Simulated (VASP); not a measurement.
# PbS: structure and properties in VASP

What structure does PbS take at this level, and what are its properties? The steps: relaxing cell and atoms (PBE + D3(BJ)), second relaxation, single point with fields (PBE + D3(BJ)), bands along the symmetry lines (PBE + D3(BJ)), total and projected DOS (PBE + D3(BJ)), field gradients at the nuclei (PBE + D3(BJ)), independent-particle dielectric function (PBE + D3(BJ)) and bands along the symmetry lines (PBE + D3(BJ)), changed input. The start is a computed cell from the Materials Project.

Calculated with VASP 6.6.1; PBE with D3(BJ); plane waves and PAW (Pb_d, S).

**1. The structure**

Before any relaxation, the start is as follows. The structure is orthorhombic, space group Pnma (No. 62). The conventional cell has a = 8.433 Å, b = 4.231 Å, c = 5.982 Å, α = 90.00°, β = 90.00°, γ = 90.00°. Nearest to Pb lie 6 S at 2.98 to 3.00 Å. Nearest to S lie 6 Pb at 2.98 to 3.00 Å. Farther neighbours and most contacts between anions are not listed.

**2. Relaxing cell and atoms (PBE + D3(BJ))**

The start need not lie at this functional's minimum. ISIF = 3 frees volume, shape and positions, and EDIFFG sets the threshold on forces and stress at which the search stops. PBE, the usual starting point, adds the gradient of the density. A dispersion term adds the long-range attraction that semilocal functionals lack. D3 with Becke-Johnson damping keeps a finite attraction at short range.

The input, INCAR:

```
SYSTEM = PbS
PREC = Accurate
ENCUT = 400
EDIFF = 1E-06
NELM = 100
ISMEAR = 0
SIGMA = 0.05
LREAL = .FALSE.
ALGO = Normal
GGA = PE
IVDW = 12
NBANDS = 49
LORBIT = 11
LWAVE = .FALSE.
LCHARG = .FALSE.
KPAR = 4
IBRION = 2
NSW = 60
ISIF = 3
EDIFFG = -0.01
```

The input, POSCAR:

```
PbS
1.0
    8.4331939300      0.0000000000      0.0000000000
    0.0000000000      4.2305071600      0.0000000000
    0.0000000000      0.0000000000      5.9824948000
Pb S
4 4
Direct
    0.1237649400      0.7500000000      0.7500887600
    0.6237649400      0.7500000000      0.7499112400
    0.8762350600      0.2500000000      0.2499112400
    0.3762350600      0.2500000000      0.2500887600
    0.8747563400      0.2500000000      0.7509490300
    0.3747563400      0.2500000000      0.7490509700
    0.1252436600      0.7500000000      0.2490509700
    0.6252436600      0.7500000000      0.2509490300
```

The input, KPOINTS:

```
Automatic mesh
0
Gamma
3 5 4
0 0 0
```

Potentials, in the order of the species: Pb_d and S (PBE family, release 64).

Command:

```
$ mpirun -np 4 vasp_std
```

The program printed:

```text
[banner, memory and clock lines left out]
running    4 mpi-ranks, on    1 nodes
 distrk:  each k-point on    1 cores,    4 groups
 distr:  one band on    1 cores,    1 groups

 POSCAR found type information on POSCAR PbS
 POSCAR found :  2 types and       8 ions
 LDA part: xc-table for (Slater+PW92), standard interpolation
 POSCAR, INCAR and KPOINTS ok, starting setup
 FFT: planning ... GRIDC
 FFT: planning ... GRID_SOFT
 FFT: planning ... GRID
 WAVECAR not read
 entering main loop
       N       E                     dE             d eps       ncg     rms          rms(c)
DAV:   1     0.863696697986E+03    0.86370E+03   -0.31639E+04  1764   0.147E+03
DAV:   2     0.844542747858E+02   -0.77924E+03   -0.75359E+03  1807   0.434E+02
DAV:   3    -0.299316229066E+02   -0.11439E+03   -0.10907E+03  2351   0.193E+02
DAV:   4    -0.367989736689E+02   -0.68674E+01   -0.67960E+01  2223   0.482E+01
DAV:   5    -0.370567056074E+02   -0.25773E+00   -0.25741E+00  2238   0.876E+00    0.924E+00
DAV:   6    -0.350082972225E+02    0.20484E+01   -0.50097E+00  2304   0.106E+01    0.597E+00
DAV:   7    -0.350461737427E+02   -0.37877E-01   -0.10813E+00  2366   0.329E+00    0.357E+00
DAV:   8    -0.350668701819E+02   -0.20696E-01   -0.15413E-01  2338   0.290E+00    0.117E+00
DAV:   9    -0.350549605641E+02    0.11910E-01   -0.35266E-02  2383   0.131E+00    0.292E-01
DAV:  10    -0.350560442876E+02   -0.10837E-02   -0.50417E-03  2268   0.311E-01    0.199E-01
DAV:  11    -0.350561613790E+02   -0.11709E-03   -0.32392E-04  2285   0.149E-01    0.158E-02
DAV:  12    -0.350561608527E+02    0.52631E-06   -0.29951E-05  2366   0.370E-02    0.670E-03
DAV:  13    -0.350561611011E+02   -0.24840E-06   -0.33112E-06  1622   0.993E-03
   1 F= -.37771310E+02 E0= -.37771310E+02  d E =-.377713E+02
 curvature:   0.00 expect dE= 0.000E+00 dE for cont linesearch  0.000E+00
 trial: gam= 0.00000 g(F)=  0.418E-04 g(S)=  0.487E-01 ort = 0.000E+00 (trialstep = 0.100E+01)
 search vector abs. value=  0.487E-01
 bond charge predicted
       N       E                     dE             d eps       ncg     rms          rms(c)
DAV:   1    -0.356345465199E+02   -0.57839E+00   -0.20647E+01  2250   0.459E+01    0.457E+00
DAV:   2    -0.350782720603E+02    0.55627E+00   -0.12476E+00  2202   0.121E+01    0.164E+00
DAV:   3    -0.349889510043E+02    0.89321E-01   -0.40280E-01  2307   0.635E+00    0.366E-01
DAV:   4    -0.349898772414E+02   -0.92624E-03   -0.13801E-02  2024   0.593E-01    0.116E-01
DAV:   5    -0.349899192646E+02   -0.42023E-04   -0.12321E-03  2445   0.292E-01    0.730E-02
DAV:   6    -0.349900068139E+02   -0.87549E-04   -0.26533E-04  2283   0.847E-02    0.400E-02
DAV:   7    -0.349900245170E+02   -0.17703E-04   -0.71715E-05  2411   0.726E-02    0.892E-03
DAV:   8    -0.349900158512E+02    0.86658E-05   -0.10772E-05  2382   0.311E-02    0.302E-03
DAV:   9    -0.349900152661E+02    0.58514E-06   -0.42760E-07  1221   0.492E-03
   2 F= -.37787419E+02 E0= -.37787419E+02  d E =-.161094E-01
[...]
3 F= -.37789619E+02 E0= -.37789619E+02  d E =-.183090E-01
[...]
4 F= -.37789611E+02 E0= -.37789611E+02  d E =-.183016E-01
[...]
5 F= -.37789715E+02 E0= -.37789715E+02  d E =-.103581E-03
[...]
6 F= -.37789755E+02 E0= -.37789755E+02  d E =-.144302E-03
 curvature:  -1.05 expect dE=-0.129E-03 dE for cont linesearch -0.683E-10
 trial: gam= 0.66199 g(F)=  0.344E-04 g(S)=  0.887E-04 ort = 0.968E-07 (trialstep = 0.907E+00)
 search vector abs. value=  0.186E-03
 bond charge predicted
       N       E                     dE             d eps       ncg     rms          rms(c)
DAV:   1    -0.350144057998E+02   -0.15045E-02   -0.36097E-02  2599   0.101E+00    0.940E-02
DAV:   2    -0.350142619937E+02    0.14381E-03   -0.83422E-04  2509   0.280E-01    0.413E-02
DAV:   3    -0.350142054591E+02    0.56535E-04   -0.13760E-04  2451   0.108E-01    0.156E-02
DAV:   4    -0.350141990905E+02    0.63687E-05   -0.26384E-05  2172   0.355E-02    0.536E-03
DAV:   5    -0.350141973007E+02    0.17898E-05   -0.20910E-06  1398   0.122E-02    0.144E-03
DAV:   6    -0.350141971939E+02    0.10681E-06   -0.73123E-07  1106   0.754E-03
   7 F= -.37789847E+02 E0= -.37789847E+02  d E =-.911618E-04
 trial-energy change:   -0.000091  1 .order   -0.000089   -0.000112   -0.000066
 step:   2.2135(harm=  2.2135)  dis= 0.00213  next Energy=   -37.789892 (dE=-0.136E-03)
 reached required accuracy - stopping structural energy minimisation
```

Run time: 56 s. Hardware: 4 MPI ranks of Intel Xeon 6975P-C (Granite Rapids), shared host; peak memory 1.2 GiB; 3.7 min of CPU time.

Lines that name or quote the potential files are left out of all logs, and their timing lines are given in words.

From OUTCAR (step 2):

```text
ion  position               nearest neighbor table
   1  0.124  0.750  0.750-   5 2.98   5 2.98   7 2.99   6 2.99   6 2.99   7 3.00
   2  0.624  0.750  0.750-   6 2.98   6 2.98   8 2.99   5 2.99   5 2.99   8 3.00
   3  0.876  0.250  0.250-   7 2.98   7 2.98   5 2.99   8 2.99   8 2.99   5 3.00
   4  0.376  0.250  0.250-   8 2.98   8 2.98   6 2.99   7 2.99   7 2.99   6 3.00
   5  0.875  0.250  0.751-   1 2.98   1 2.98   3 2.99   2 2.99   2 2.99   3 3.00
   6  0.375  0.250  0.749-   2 2.98   2 2.98   4 2.99   1 2.99   1 2.99   4 3.00
   7  0.125  0.750  0.249-   3 2.98   3 2.98   1 2.99   4 2.99   4 2.99   1 3.00
   8  0.625  0.750  0.251-   4 2.98   4 2.98   2 2.99   3 2.99   3 2.99   2 3.00

  LATTYP: Found a simple orthorhombic cell.
 ALAT       =     4.2305071600
 B/A-ratio  =     1.4141318224
 C/A-ratio  =     1.9934238641

 Subroutine GETGRP returns: Found  8 space group operations
 (whereof  2 operations were pure point group operations)

The static configuration has the point symmetry S_2 .
 The point group associated with its full space group is D_2h.

 Found     18 irreducible k-points:

   k-points           NKPTS =     18   k-points in BZ     NKDIM =     18   number of bands    NBANDS=     49

   dimension x,y,z NGX =    56 NGY =   28 NGZ =   40
   dimension x,y,z NGXF=   112 NGYF=   56 NGZF=   80

   ENCUT  =  400.0 eV  29.40 Ry    5.42 a.u.  13.75  6.90  9.76*2*pi/ulx,y,z

   NELECT =      80.0000    total number of electrons

 k-points in reciprocal lattice and weights: Automatic mesh
   0.00000000  0.00000000  0.00000000       0.017
   0.33333333  0.00000000  0.00000000       0.033
   0.00000000  0.20000000  0.00000000       0.033
   0.33333333  0.20000000  0.00000000       0.067
   0.00000000  0.40000000  0.00000000       0.033
   0.33333333  0.40000000  0.00000000       0.067
   0.00000000  0.00000000  0.25000000       0.033
   0.33333333  0.00000000  0.25000000       0.067
   0.00000000  0.20000000  0.25000000       0.067
[...]
0.00000000  0.40000000  0.50000000       0.033
   0.33333333  0.40000000  0.50000000       0.067

 Edisp (eV)   -2.77685

 average (electrostatic) potential at core
       1 -91.5451       2 -91.5451       3 -91.5451       4 -91.5451       5 -85.4095
       6 -85.4095       7 -85.4095       8 -85.4095

 E-fermi :   5.9957

 k-point     1 :       0.0000    0.0000    0.0000
  band No.  band energies     occupation
    ...
     36       3.6685      2.00000
     37       3.9174      2.00000
     38       3.9250      2.00000
     39       5.0255      2.00000
     40       5.0445      2.00000
     41       7.2423      0.00000
     42       7.2490      0.00000
     43       8.2507      0.00000
     44       8.2539      0.00000
     45       9.6914      0.00000
    ...

 k-point     2 :       0.3333    0.0000    0.0000
  band No.  band energies     occupation
    ...
     36       3.7881      2.00000
     37       3.8948      2.00000
     38       4.0794      2.00000
     39       4.1363      2.00000
     40       5.0672      2.00000
     41       7.6270      0.00000
     42       8.4747      0.00000
     43       8.5441      0.00000
     44       9.2306      0.00000
     45       9.5273      0.00000
    ...

 k-point     3 :       0.0000    0.2000    0.0000
  band No.  band energies     occupation
    ...
     36       3.3956      2.00000
     37       3.8519      2.00000
     38       4.0335      2.00000
     39       4.0430      2.00000
     40       4.3160      2.00000
     41       8.5924      0.00000
     42       8.5990      0.00000
     43       9.1154      0.00000
     44       9.4747      0.00000
     45       9.6379      0.00000
    ...

 Edisp (eV)   -2.77565

  Total       0.02269     0.01978    -0.05557     0.00000    -0.00000     0.00000
  in kB       0.17409     0.15176    -0.42637     0.00000    -0.00000     0.00000
  external pressure =       -0.03 kB  Pullay stress =        0.00 kB

  energy-cutoff  :      400.00
  volume of cell :      208.83
      direct lattice vectors                 reciprocal lattice vectors
     8.375426838  0.000000000  0.000000000     0.119396900  0.000000000  0.000000000
     0.000000000  4.189560227 -0.000000000     0.000000000  0.238688537  0.000000000
     0.000000000 -0.000000000  5.951326337     0.000000000  0.000000000  0.168029771

 POSITION                                       TOTAL-FORCE (eV/Angst)
 -----------------------------------------------------------------------------------
      1.03921      3.14217      4.46332         0.009651      0.000000     -0.001775
      5.22693      3.14217      4.46367         0.009651     -0.000000      0.001775
      7.33621      1.04739      1.48801        -0.009651     -0.000000      0.001775
      3.14850      1.04739      1.48765        -0.009651      0.000000     -0.001775
      7.32600      1.04739      4.46743        -0.001195      0.000000     -0.005962
      3.13828      1.04739      4.45956        -0.001195     -0.000000      0.005962
      1.04943      3.14217      1.48390         0.001195     -0.000000      0.005962
      5.23714      3.14217      1.49176         0.001195      0.000000     -0.005962
 -----------------------------------------------------------------------------------
    total drift:                                0.000000      0.000000      0.000000

  FREE ENERGIE OF THE ION-ELECTRON SYSTEM (eV)
  ---------------------------------------------------
  free  energy   TOTEN  =       -37.7898465685 eV

  energy  without entropy=      -37.7898465656  energy(sigma->0) =      -37.78984657

 reached required accuracy - stopping structural energy minimisation

 total charge
# of ion       s       p       d       tot
------------------------------------------
    1        1.489   0.504   9.846  11.839
    2        1.489   0.504   9.846  11.839
    3        1.489   0.504   9.846  11.839
    4        1.489   0.504   9.846  11.839
    5        1.350   2.340   0.000   3.690
    6        1.350   2.340   0.000   3.690
    7        1.350   2.340   0.000   3.690
    8        1.350   2.340   0.000   3.690
--------------------------------------------------
tot         11.356  11.375  39.385  62.117

[... 3 further parts left out ...]
```

CONTCAR:

```
PbS
   1.00000000000000
     8.3754268379579955    0.0000000000000000    0.0000000000000000
     0.0000000000000000    4.1895602265027154   -0.0000000000000000
     0.0000000000000000   -0.0000000000000000    5.9513263366754607
  Pb              S
     4     4
Direct
     0.1240786886917608    0.7500000000000000    0.7499699027524297
     0.6240786886917608    0.7500000000000000    0.7500300972475703
     0.8759213113082392    0.2500000000000000    0.2500300972475702
     0.3759213113082393    0.2500000000000000    0.2499699027524298
     0.8747012366691055    0.2500000000000000    0.7506606682439823
     0.3747012366691054    0.2500000000000000    0.7493393317560177
     0.1252987633308946    0.7500000000000000    0.2493393317560177
     0.6252987633308945    0.7500000000000000    0.2506606682439823
```

The gap is read on the k-mesh alone, so it is an upper bound where the band edges lie off the mesh. The run keeps the 8 symmetry operations of its start, so it cannot find a distortion of lower symmetry.

The steps of the relaxation:

```csv
step,energy less that of the first step (eV),largest force (eV/Å),pressure (GPa),volume (Å³)
1,0.0000,0.0124,-1.22,213.44
2,-0.0161,0.0141,0.45,207.22
3,-0.0183,0.0142,0.00,208.79
4,-0.0183,0.0136,0.03,208.70
5,-0.0184,0.0127,0.02,208.72
6,-0.0184,0.0114,0.02,208.74
7,-0.0185,0.0098,0.00,208.83
```

```csv
cell as run,before,after,change
a (Å),8.433,8.375,-0.7 %
b (Å),4.231,4.190,-1.0 %
c (Å),5.982,5.951,-0.5 %
volume (Å³/atom),26.68,26.10,-2.2 %
```

The relaxed structure:

```cif
data_structure
_symmetry_space_group_name_H-M 'P 1'
_symmetry_Int_Tables_number 1
_cell_length_a 8.3754
_cell_length_b 4.1896
_cell_length_c 5.9513
_cell_angle_alpha 90.000
_cell_angle_beta 90.000
_cell_angle_gamma 90.000
_cell_volume 208.83
loop_
_atom_site_label
_atom_site_type_symbol
_atom_site_fract_x
_atom_site_fract_y
_atom_site_fract_z
_atom_site_occupancy
Pb1 Pb 0.12408 0.75000 0.74997 1
Pb2 Pb 0.62408 0.75000 0.75003 1
Pb3 Pb 0.87592 0.25000 0.25003 1
Pb4 Pb 0.37592 0.25000 0.24997 1
S5 S 0.87470 0.25000 0.75066 1
S6 S 0.37470 0.25000 0.74934 1
S7 S 0.12530 0.75000 0.24934 1
S8 S 0.62530 0.75000 0.25066 1
```

A gap read on the k-mesh alone can miss the band edges.

Numbers from this step:

* electrons: 80
* bands: 49
* irreducible k-points: 18
* symmetry operations: 8
* free energy (TOTEN): -37.79 eV
* Fermi energy: 5.996 eV
* pressure: -0.003351 GPa
* metallic: no
* valence top at k: 0, 0, 0.5
* conduction bottom at k: 0, 0, 0.5
* least direct gap at k: 0, 0, 0.5
* SCF cycles over all ionic steps: 52
* gap on the k-mesh: 0.3659 eV
* least direct gap on the k-mesh: 0.3659 eV

It ends with a largest force of 0.010 eV/Å and a pressure of 0.00 GPa.

(Continued in part 2 of 5.)

[Lines on the potential files, build, host, timing and source positions are cut from VASP's logs without a mark.]

[Logs are printed without paths, hosts, clocks, repeated set-up lines and the standing remarks that a program may print on its own settings, such as how far it seeks lower states.]

[Hosts, paths, dates, database ids (printed as entryN), source tags and the programs' standing remarks are cut or masked in the printed files.]

[A measured line is paired with the nearest computed mode of its activity, which favours agreement.]

[In band tables of VASP the shares of atoms and orbitals are scaled to a sum of 1 inside the atoms' spheres.]
